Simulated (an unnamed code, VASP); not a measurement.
**InAs: VASP beside the unnamed code**

One calculation is typed for both programs; each brings its own data sets. How far apart do they land? Of the first pair: The structure shown is the end of the unnamed-code relaxation below.

Method: plane waves, with VASP 6.6.1 beside it; LDA, in the unnamed code.

## Step 1: Set-up

Symmetry: R3m, No. 160, trigonal system. Conventional cell: a = 4.389 Å, b = 4.389 Å, c = 10.248 Å, α = 90.00°, β = 90.00°, γ = 120.00°. Nearest to As lie 4 In at 2.62 to 2.66 Å. Nearest to In lie 4 As at 2.62 to 2.66 Å. Farther neighbours are not listed.

## Step 2: unnamed code: relaxation, LDA

The unnamed code runs on its PAW soft_1 files.

This run makes the geometry at which the two programs are then compared.

The input, input.yaml:

```yaml
crystal:
  lattice:
    - [-0.0851051575, 3.0181938401, 3.0181938401]
    - [3.0181938401, -0.0851051575, 3.0181938401]
    - [3.0181938401, 3.0181938401, -0.0851051575]
  atoms:
    - { symbol: As, position: [0.748188822, 0.748188822, 0.748188822] }
    - { symbol: In, position: [0.001811178, 0.001811178, 0.001811178] }
  conventional_axes: [[-1, 1, 0], [0, -1, 1], [1, 1, 1]]
kpoints:
  mp_grid: { grid: [12, 12, 12] }
hamiltonian:
  xc: lda
  pseudopotentials: { kind: paw, paw: { folder: soft_1 }, xc_functional: pbe }
scf:
  occupations: { method: methfessel_paxton, width: 0.2 }
output:
  forces: true
  stress: true
  eigenvalues: true
relax:
  adjacent_minimum: "off"
  f_tol: 0.001
  max_steps: 60
  cell: { stress_tol: 0.01, fix: [a, b, gamma] }
```

The run is started by

```bash
$ dft run input.yaml --threads 4 --pin off --max-ram 10240MiB --backend cpu --events-out ev --progress --plain --runs-dir out
```

Numbers of over 12 decimals in the logs are rounded to 6 here.

Log:

```text
Engine: dft, aarch64-unknown-linux-gnu
Pseudopotentials: kind: paw
Pseudopotential: As, paw, valence charge 15, recommended cutoff 420 eV (normal), soft_1/As.paw
Pseudopotential: In, paw, valence charge 13, recommended cutoff 420 eV (normal), soft_1/In.paw
Functional definition: SPW92
  exchange = slater_x
  correlation = pw_c
Crystal: 2 atoms, lattice volume = 57.314 Å³
Basis set: ecut = 420 eV, 1127 PW (Γ)
Bands: 18, of which v1, the nominal top of the filled ones, is band 14 counted from 1 (13 counted from 0)
Symmetry: 6 space group operations
Space group: R3m (ITA 160), of the structure as read, at distance tolerance 3.9e-5 Å
k-points: 189 of 1728 (time reversal used)
Non-local potential: As, projectors of the file, l = 0: 2, l = 1: 2, l = 2: 3, l = 3: 1
Non-local potential: In, projectors of the file, l = 0: 2, l = 1: 2, l = 2: 2, l = 3: 1
PAW form: soft (Blöchl's): semilocal exchange-correlation on the pseudo side does not see the compensation charge
PAW frozen core: As, regenerated for the run's functional, and the local potential with it (the file was generated under x = pbe(κ = 0.804, μ = 0.219515), c = pbe(β = 0.066725))
PAW frozen core: In, regenerated for the run's functional, and the local potential with it (the file was generated under x = pbe(κ = 0.804, μ = 0.219515), c = pbe(β = 0.066725))
PAW one-centre angular grid: As, 590 points (default); XC on 64 Gauss nodes
PAW one-centre angular grid: In, 590 points (default); XC on 64 Gauss nodes
Initial density: superposition of atomic densities (chi_scale 0.1, normalization cell, long waves kept (reshape's long-wave potential 0.00 eV rms))
Initial wavefunctions: pseudopotential atomic-orbital guess
Functional: x = slater, c = lda
SCF iter   1: F=—  HF=-10231.386003 eV  |F-HF|=—  |Δ(HF+E_count)|=         —  Δρ=2.66e-2  dr2=3.60e-1  ethr=3.10e-3  ⟨swp⟩=5.1  Hψ=17364  notcnv=0
preconditioner: auto → Kerker (q_TF=auto, 2.421 Å⁻¹)  [metal: Δε(μ)=0.113 eV  Ē_g=14.502 eV  σ=0.200 eV  W_gap=0.46  n_scr=14 (ndim 8)  ℏωp=20.8 eV  f_vac=0.014  D(μ)=0.04/eV (n_scr^D=0)]
SCF iter   2: F=—  HF=-10231.314703 eV  |F-HF|=—  |Δ(HF+E_count)|=   7.13e-2  S|Δr|=    0.00e0  Δρ=1.68e-2  dr2=1.62e-1  ethr=1.28e-3  ⟨swp⟩=2.0  Hψ=5533  notcnv=0
SCF iter   3: F=—  HF=-10231.266622 eV  |F-HF|=—  |Δ(HF+E_count)|=   4.81e-2  S|Δr|=    0.00e0  Δρ=3.04e-3  dr2=1.04e-2  ethr=5.80e-4  ⟨swp⟩=2.9  Hψ=4822  notcnv=0
SCF iter   4: F=—  HF=-10231.265606 eV  |F-HF|=—  |Δ(HF+E_count)|=   1.02e-3  S|Δr|=    0.00e0  Δρ=1.26e-3  dr2=2.11e-3  ethr=3.72e-5  ⟨swp⟩=2.0  Hψ=5037  notcnv=0
SCF iter   5: F=—  HF=-10231.265590 eV  |F-HF|=—  |Δ(HF+E_count)|=   1.65e-5  S|Δr|=    0.00e0  Δρ=3.77e-4  dr2=1.18e-4  ethr=7.55e-6  ⟨swp⟩=2.9  Hψ=6002  notcnv=0
SCF iter   6: F=—  HF=-10231.265632 eV  |F-HF|=—  |Δ(HF+E_count)|=   4.25e-5  S|Δr|=    0.00e0  Δρ=1.38e-4  dr2=1.27e-5  ethr=4.20e-7  ⟨swp⟩=2.0  Hψ=6049  notcnv=0
SCF iter   7: F=—  HF=-10231.265611 eV  |F-HF|=—  |Δ(HF+E_count)|=   2.16e-5  S|Δr|=    0.00e0  Δρ=4.21e-5  dr2=9.64e-7  ethr=4.54e-8  ⟨swp⟩=2.0  Hψ=6051  notcnv=0
SCF iter   8: F=-10231.265612 eV  HF=-10231.265612 eV  |F-HF|=1.24e-8  |Δ(HF+E_count)|=   1.04e-6  S|Δr|=    0.00e0  Δρ=1.09e-5  dr2=9.96e-8  ethr=3.57e-10  ⟨swp⟩=3.1  Hψ=13939  notcnv=0
SCF 1 converged in 8 iterations: F = -10231.265612 eV  dr2 = 9.96e-8
  greatest PAW one-centre occupation: 0.999 electrons in one spin orbital (limit 2), on the As atom at site 0 (counted from 0), in its partial waves of l = 2
relax step   1: F+E_penalty+E_count = -10231.26561182 eV  Δ(F+E_penalty+E_count) = +0.000e0 eV  max|allowed force component| = 3.890e-2 eV/Å  Δτ_max = 0.0000 Å  P = -2.486 GPa  Ω = 57.314 Å³  fix = [a, b, gamma]  reactions: a -3.573, b -3.573 GPa  (8 SCF iters, dr2 threshold 1.00e-7 eV, accepted)
[...]
relax step   2: F+E_penalty+E_count = -10231.26631379 eV  Δ(F+E_penalty+E_count) = -7.020e-4 eV  max|allowed force component| = 2.731e-2 eV/Å  Δτ_max = 0.0131 Å  P = -2.142 GPa  Ω = 56.853 Å³  energy of the carried Pulay correction = +6.078e-5 eV  fix = [a, b, gamma]  reactions: a -3.232, b -3.232 GPa  (5 SCF iters, dr2 threshold 2.00e-7 eV, accepted)
[...]
relax step   3: F+E_penalty+E_count = -10231.26653643 eV  Δ(F+E_penalty+E_count) = -2.226e-4 eV  max|allowed force component| = 1.714e-3 eV/Å  Δτ_max = 0.0046 Å  P = -2.238 GPa  Ω = 56.986 Å³  energy of the carried Pulay correction = +4.320e-5 eV  fix = [a, b, gamma]  reactions: a -3.348, b -3.348 GPa  (4 SCF iters, dr2 threshold 4.66e-8 eV, accepted)
[...]
relax step   4: F+E_penalty+E_count = -10231.26653764 eV  Δ(F+E_penalty+E_count) = -1.209e-6 eV  max|allowed force component| = 7.364e-6 eV/Å  Δτ_max = 0.0002 Å  P = -2.233 GPa  Ω = 56.982 Å³  energy of the carried Pulay correction = +4.371e-5 eV  fix = [a, b, gamma]  reactions: a -3.350, b -3.350 GPa  (4 SCF iters, dr2 threshold 7.51e-10 eV, accepted)
[...]
relax step   5: F+E_penalty+E_count = -10231.26649386 eV  Δ(F+E_penalty+E_count) = +4.378e-5 eV  max|allowed force component| = 7.354e-6 eV/Å  Δτ_max = 0.0000 Å  P = -2.233 GPa  Ω = 56.982 Å³  fix = [a, b, gamma]  reactions: a -3.350, b -3.350 GPa  stress off target by 1.01e-4 GPa on what of the cell is left free  SCF on the basis re-selected at this cell (its energy is not comparable with the rows above)  (5 SCF iters)
basis re-selected at this cell: Δ(F+E_penalty+E_count) = +4.378e-5 eV, ΔP = -0.000 GPa vs the last step (what re-selecting the basis moved, of the pressure what is left beyond the Pulay correction that the steps carried, after the strain that the cell walked since its last selection, with what the two solves' SCF thresholds leave and, on support functions, any second-order correction that the steps lacked; it is no m [...]
SCF converged after 5 iterations
Stability not checked: this state was not tested for a lower state beside it, because cold or Methfessel-Paxton smearing, or corrected tetrahedra, fill the levels in a way that the test cannot read (fill_not_monotonic; see scf.lower_state_search)
Free energy (F): -10231.266494 eV
Harris-Foulkes:  -10231.266494 eV  (|F-HF|=1.82e-12)
Internal energy: -10231.266930 eV  (E = F + TS)
E sigma→0 (E₀):  -10231.266603 eV
Entropy (-TS):   0.000436 eV (0.218 meV/atom)
Fermi energy:    7.107820 eV
Step filling:    the computed levels leave a gap of 0.1289 eV = 0.6 smearing widths at the electron count; against every level under it full and every level over it empty, smearing changes F+E_penalty+E_count by +0.133 meV and its σ→0 estimate by +0.024 meV
--- Per-component energies (eV) ---
  E_band       = -336.586161
  E_kinetic    = 317.285369
  E_local      = -3525.824167  (includes V_loc(G=0)·N_el)
  E_nonlocal   = -59.516614
  E_hartree    = 1746.266870
  E_xc         = -211.800521
  E_vxc        = -163.988405  (∫ρ·V_xc dr)
  E_paw        = -6001.712435  (= ΣΔE_a)
  E_vpaw       = -397.076160  (= ΣTr[D̂ρ^β])
  E_aug_tail   = 0.000085  (compensation charges beyond the density's cutoff)
  E_ewald      = -2498.325279
  E_core_change = 2.359764  (= ΣΔE_core)
  E_smearing   = 0.000436  (= −TS)
  E_closure    = -0.000000  (closes the sum)
  Σ components = -10231.266494   (vs F -10231.266494, Δ=0.00e0)
--- Forces (eV/Å), atoms counted from 1 ---
  atom   1  As    -0.00000733    -0.00000733    -0.00000733
  atom   2  In     0.00000738     0.00000738     0.00000738
  max |Σ_I F_I| component: 5.00e-8 eV/Å
--- Stress (GPa, compression-positive) ---
       -2.233405       1.116753       1.116753
        1.116753      -2.233405       1.116753
        1.116753       1.116753      -2.233405
  P = ⅓ Tr σ = -2.2334 GPa (-22.334 kbar)
--- Band table (eV; the first three rows and the last of 189) ---
  k-point 0: bands = [... 10 lower, -4.7774, 6.3219, 6.8764, 6.8764, 7.1541, 10.6439, 10.6439, 11.1450]
  k-point 1: bands = [... 10 lower, -4.7103, 5.4567, 6.7950, 7.0252, 7.5544, 10.7171, 10.7777, 11.2225]
  k-point 2: bands = [... 10 lower, -4.5168, 4.2953, 6.5964, 6.8146, 7.9942, 11.0433, 11.0970, 11.4951]
  k-point 188: bands = [... 10 lower, -3.2530, 1.3838, 5.8384, 5.8384, 7.3217, 11.3504, 11.3504, 13.4754]
--- Relaxed structure (4 steps of the walk, 4 accepted, 1 SCFs on fresh bases) ---
  F+E_penalty+E_count = -10231.26649386 eV   max|allowed force component| = 7.354e-6 eV/Å   (the final SCF, on the basis selected at the relaxed cell)
  cell:  # Å, volume = 56.9823 Å³
    - [-0.096571, 3.006728, 3.006728]
    - [3.006728, -0.096571, 3.006728]
    - [3.006728, 3.006728, -0.096571]
  atoms:
    - { symbol: As, position: [0.747377, 0.747377, 0.747377] }
    - { symbol: In, position: [0.00262321, 0.00262321, 0.00262321] }
```

It took 26 s on 4 threads of Arm Neoverse V1, shared host; peak memory 0.54 GiB.

In the SCF lines HF is the Harris–Foulkes energy and dr2 the Hartree energy of the density residual, in eV; the loop may stop once dr2 is under the threshold and the program's other checks hold. Hψ counts applications of the Hamiltonian.

## Step 3: VASP: single point, LDA, pair 1

The same cell, functional (in two slightly different forms), mesh and smearing now go to VASP, with its own data sets.

Lines of VASP's logs that name or quote its potential files are left out.

The input, INCAR:

```
SYSTEM = InAs
PREC = Accurate
ENCUT = 500
EDIFF = 1E-06
NELM = 120
ISMEAR = 1
SIGMA = 0.2
LREAL = .FALSE.
ALGO = Normal
GGA = CA
NBANDS = 15
LORBIT = 11
LWAVE = .FALSE.
LCHARG = .FALSE.
ISIF = 2
LASPH = .TRUE.
GGA_COMPAT = .FALSE.
EFERMI = MIDGAP
KPAR = 2
```

The input, POSCAR:

```
InAs
1.0
   -0.0965712909      3.0067277067      3.0067277067
    3.0067277067     -0.0965712909      3.0067277067
    3.0067277067      3.0067277067     -0.0965712909
As In
1 1
Direct
    0.7473767863      0.7473767863      0.7473767863
    0.0026232137      0.0026232137      0.0026232137
```

The input, KPOINTS:

```
Automatic mesh
0
Gamma
12 12 12
0 0 0
```

The projector-augmented-wave data sets are As and In_d (LDA family, release 64).

The run is started by

```bash
$ mpirun -np 2 vasp_std
```

Log:

```text
[banner, memory and clock lines left out]
running    2 mpi-ranks, on    1 nodes
 distrk:  each k-point on    1 cores,    2 groups
 distr:  one band on    1 cores,    1 groups

 POSCAR found type information on POSCAR AsIn
 POSCAR found :  2 types and       2 ions
 LDA part: xc-table for (Slater(with rela. corr.)+CA(PZ))
 , standard interpolation
 POSCAR, INCAR and KPOINTS ok, starting setup
 FFT: planning ... GRIDC
 FFT: planning ... GRID_SOFT
 FFT: planning ... GRID
 WAVECAR not read
 entering main loop
       N       E                     dE             d eps       ncg     rms          rms(c)
DAV:   1     0.111858608152E+03    0.11186E+03   -0.81797E+03  5720   0.126E+03
DAV:   2    -0.119814389574E+01   -0.11306E+03   -0.10894E+03  5992   0.299E+02
DAV:   3    -0.908188585702E+01   -0.78837E+01   -0.78345E+01  7315   0.804E+01
DAV:   4    -0.928935718200E+01   -0.20747E+00   -0.20740E+00  6721   0.146E+01
DAV:   5    -0.929962298868E+01   -0.10266E-01   -0.10266E-01  8744   0.283E+00    0.444E+00
DAV:   6    -0.903527423326E+01    0.26435E+00   -0.38196E-01  8922   0.107E+01    0.244E+00
DAV:   7    -0.899988564138E+01    0.35389E-01   -0.10365E-01  7981   0.288E+00    0.674E-01
DAV:   8    -0.899649270682E+01    0.33929E-02   -0.10736E-02  7434   0.124E+00    0.198E-01
DAV:   9    -0.899638840232E+01    0.10430E-03   -0.73158E-04  7380   0.256E-01    0.122E-01
DAV:  10    -0.899641202261E+01   -0.23620E-04   -0.98427E-05  8866   0.154E-01    0.647E-02
DAV:  11    -0.899641699100E+01   -0.49684E-05   -0.29291E-05  8610   0.101E-01    0.469E-02
DAV:  12    -0.899641448837E+01    0.25026E-05   -0.45446E-06  6987   0.270E-02    0.545E-03
DAV:  13    -0.899641453107E+01   -0.42703E-07   -0.68016E-07  4111   0.502E-03
   1 F= -.89964145E+01 E0= -.89965560E+01  d E =0.424302E-03
```

Parts of OUTCAR (step 3):

```text
ion  position               nearest neighbor table
   1  0.747  0.747  0.747-   2 2.62   2 2.66   2 2.66   2 2.66
   2  0.003  0.003  0.003-   1 2.62   1 2.66   1 2.66   1 2.66

  LATTYP: Found a trigonal (rhomboedric) cell.
 ALAT       =     4.2532515819
 COS(alpha) =     0.4676403904

 Subroutine GETGRP returns: Found  6 space group operations
 (whereof  6 operations were pure point group operations)

The static configuration has the point symmetry C_3v.

 Found    189 irreducible k-points:

   k-points           NKPTS =    189   k-points in BZ     NKDIM =    189   number of bands    NBANDS=     15

   dimension x,y,z NGX =    32 NGY =   32 NGZ =   32
   dimension x,y,z NGXF=    64 NGYF=   64 NGZF=   64

   ENCUT  =  500.0 eV  36.75 Ry    6.06 a.u.   7.75  7.75  7.75*2*pi/ulx,y,z

   NELECT =      18.0000    total number of electrons

 k-points in reciprocal lattice and weights: Automatic mesh
   0.00000000  0.00000000  0.00000000       0.001
   0.08333333  0.00000000  0.00000000       0.003
   0.16666667  0.00000000  0.00000000       0.003
   0.25000000 -0.00000000 -0.00000000       0.003
   0.33333333  0.00000000  0.00000000       0.003
   0.41666667 -0.00000000 -0.00000000       0.003
   0.50000000 -0.00000000 -0.00000000       0.002
   0.08333333  0.08333333  0.00000000       0.003
   0.16666667  0.08333333  0.00000000       0.007
[...]
-0.41666667  0.50000000  0.41666667       0.003
   0.50000000  0.50000000  0.50000000       0.001

 average (electrostatic) potential at core
       1 -53.3958       2 -96.3791

 E-fermi :   4.1745

 k-point     1 :       0.0000    0.0000    0.0000
  band No.  band energies     occupation
    ...
      6      -7.6881      2.00000
      7       3.4313      2.00000
      8       3.9410      2.06981
      9       3.9410      2.06981
     10       4.2210      0.61799
     11       7.6979     -0.00000
     12       7.6979     -0.00000
     13       8.1994      0.00000
     14      11.2337      0.00000
     15      13.6763      0.00000

 k-point     2 :       0.0833    0.0000    0.0000
  band No.  band energies     occupation
    ...
      5     -10.1484      2.00000
      6      -7.6209      2.00000
      7       2.5459      2.00000
      8       3.8593      2.04839
      9       4.0918      1.63775
     10       4.6380     -0.00503
     11       7.7737     -0.00000
     12       7.8318     -0.00000
     13       8.2772      0.00000
     14      11.6337      0.00000
    ...

 k-point     3 :       0.1667    0.0000    0.0000
  band No.  band energies     occupation
    ...
      5     -10.1477      2.00000
      6      -7.4272      2.00000
      7       1.3777      2.00000
      8       3.6602      2.00167
      9       3.8801      2.05780
     10       5.0804     -0.00000
     11       8.1051     -0.00000
     12       8.1515     -0.00000
     13       8.5507      0.00000
     14      12.3006      0.00000
    ...

  Total       -0.7502967     -0.7502967     -0.7502967      0.4007153      0.4007153      0.4007153
  in kB      -21.0961549    -21.0961549    -21.0961549     11.2669463     11.2669463     11.2669463
  external PRESSURE =     -21.0961549 kB  Pullay stress =       0.0000000 kB

  energy-cutoff  :      500.00
  volume of cell :       56.98
      direct lattice vectors                 reciprocal lattice vectors
    -0.096571291  3.006727707  3.006727707    -0.158489190  0.163748532  0.163748532
     3.006727707 -0.096571291  3.006727707     0.163748532 -0.158489190  0.163748532
     3.006727707  3.006727707 -0.096571291     0.163748532  0.163748532 -0.158489190

 POSITION                                       TOTAL-FORCE (eV/Angst)
 -----------------------------------------------------------------------------------
      4.42214      4.42214      4.42214        -0.002017     -0.002017     -0.002017
      0.01552      0.01552      0.01552         0.002017      0.002017      0.002017
 -----------------------------------------------------------------------------------
    total drift:                                0.000035      0.000035      0.000035

  FREE ENERGIE OF THE ION-ELECTRON SYSTEM (eV)
  ---------------------------------------------------
  free  energy   TOTEN  =        -8.9964145311 eV

  energy  without entropy=       -8.9968388328  energy(sigma->0) =       -8.99655596

 total charge
# of ion       s       p       d       tot
------------------------------------------
    1        1.233   1.540   0.021   2.794
    2        0.866   0.712   9.881  11.459
--------------------------------------------------
tot          2.099   2.253   9.901  14.253

[... 3 further parts left out ...]
```

The gap is under twice the smearing width, so the edge states are partly filled and the run can't tell a small gap from a semimetal. Methfessel-Paxton smearing is not meant for a cell with a gap.

## Step 4: Side by side

Known differences besides the potentials themselves: the two LDA forms differ slightly; the data sets hold 28 valence electrons in the unnamed code (on its PAW soft_1 files) and 18 in VASP; the cutoff is 420 eV in the unnamed code and 500 eV in VASP; VASP's log shows a relativistic correction to its local exchange, the unnamed code's none; the unnamed code's pressure holds a Pulay correction, VASP's none. Total energies have different zeros and are not compared.

The two programs side by side:

| quantity | unnamed code | VASP | difference |
| --- | --- | --- | --- |
| pressure (GPa) | -2.23 | -2.11 | -0.12 |

The largest component of a force difference here is 2 meV/Å.

## Step 5: unnamed code: relaxation, LDA

This run makes the geometry at which the two programs are then compared. The cell compared in this pair holds 57.76 Å³, against 56.98 Å³ for the pair before.

The structure compared here is the end of the unnamed-code relaxation.

input.yaml, the sections that differ from step 2:

```yaml
crystal:
  lattice:
    - [-0.1166573686, 3.0167707455, 3.0167707455]
    - [3.0167707455, -0.1166573686, 3.0167707455]
    - [3.0167707455, 3.0167707455, -0.1166573686]
  atoms:
    - { symbol: As, position: [0.7473767863, 0.7473767863, 0.7473767863] }
    - { symbol: In, position: [0.0026232137, 0.0026232137, 0.0026232137] }
  conventional_axes: [[-1, 1, 0], [0, -1, 1], [1, 1, 1]]
# kpoints, hamiltonian, scf, output, relax: as in step 2
```

The run is started by

```bash
$ dft run input.yaml --threads 4 --pin off --max-ram 10240MiB --backend cpu --events-out ev --progress --plain --runs-dir out
```

Log:

```text
[...]
Crystal: 2 atoms, lattice volume = 58.094 Å³
Basis set: ecut = 420 eV, 1145 PW (Γ)
Bands: 18, of which v1, the nominal top of the filled ones, is band 14 counted from 1 (13 counted from 0)
Symmetry: 6 space group operations
[...]
k-points: 189 of 1728 (time reversal used)
[...]
k-point 188: bands = [... 10 lower, -3.3380, 1.3060, 5.6374, 5.6374, 7.0169, 11.1049, 11.1049, 13.2343]
--- Relaxed structure (4 steps of the walk, 4 accepted, 1 SCFs on fresh bases) ---
[...]
cell:  # Å, volume = 57.7595 Å³
    - [-0.128018, 3.005410, 3.005410]
    - [3.005410, -0.128018, 3.005410]
    - [3.005410, 3.005410, -0.128018]
  atoms:
    - { symbol: As, position: [0.746572, 0.746572, 0.746572] }
    - { symbol: In, position: [0.00342795, 0.00342795, 0.00342795] }
[key lines of the parts left out:]
SCF converged after 5 iterations
Free energy (F): -10231.239971 eV
Fermi energy:    6.957456 eV
P = ⅓ Tr σ = -2.8660 GPa (-28.660 kbar)
```

It took 30 s on 4 threads of Arm Neoverse V1, shared host; peak memory 0.54 GiB.

[end of part 1 of 2]

[Lines on the potential files, build, host, timing and source positions are cut from VASP's logs without a mark.]

[Logs are printed without paths, hosts, clocks, repeated set-up lines and the standing remarks that a program may print on its own settings, such as how far it seeks lower states.]

[Hosts, paths, dates, database ids (printed as entryN), source tags and the programs' standing remarks are cut or masked in the printed files.]

[VASP runs that did not converge can be left out without a line of their own.]
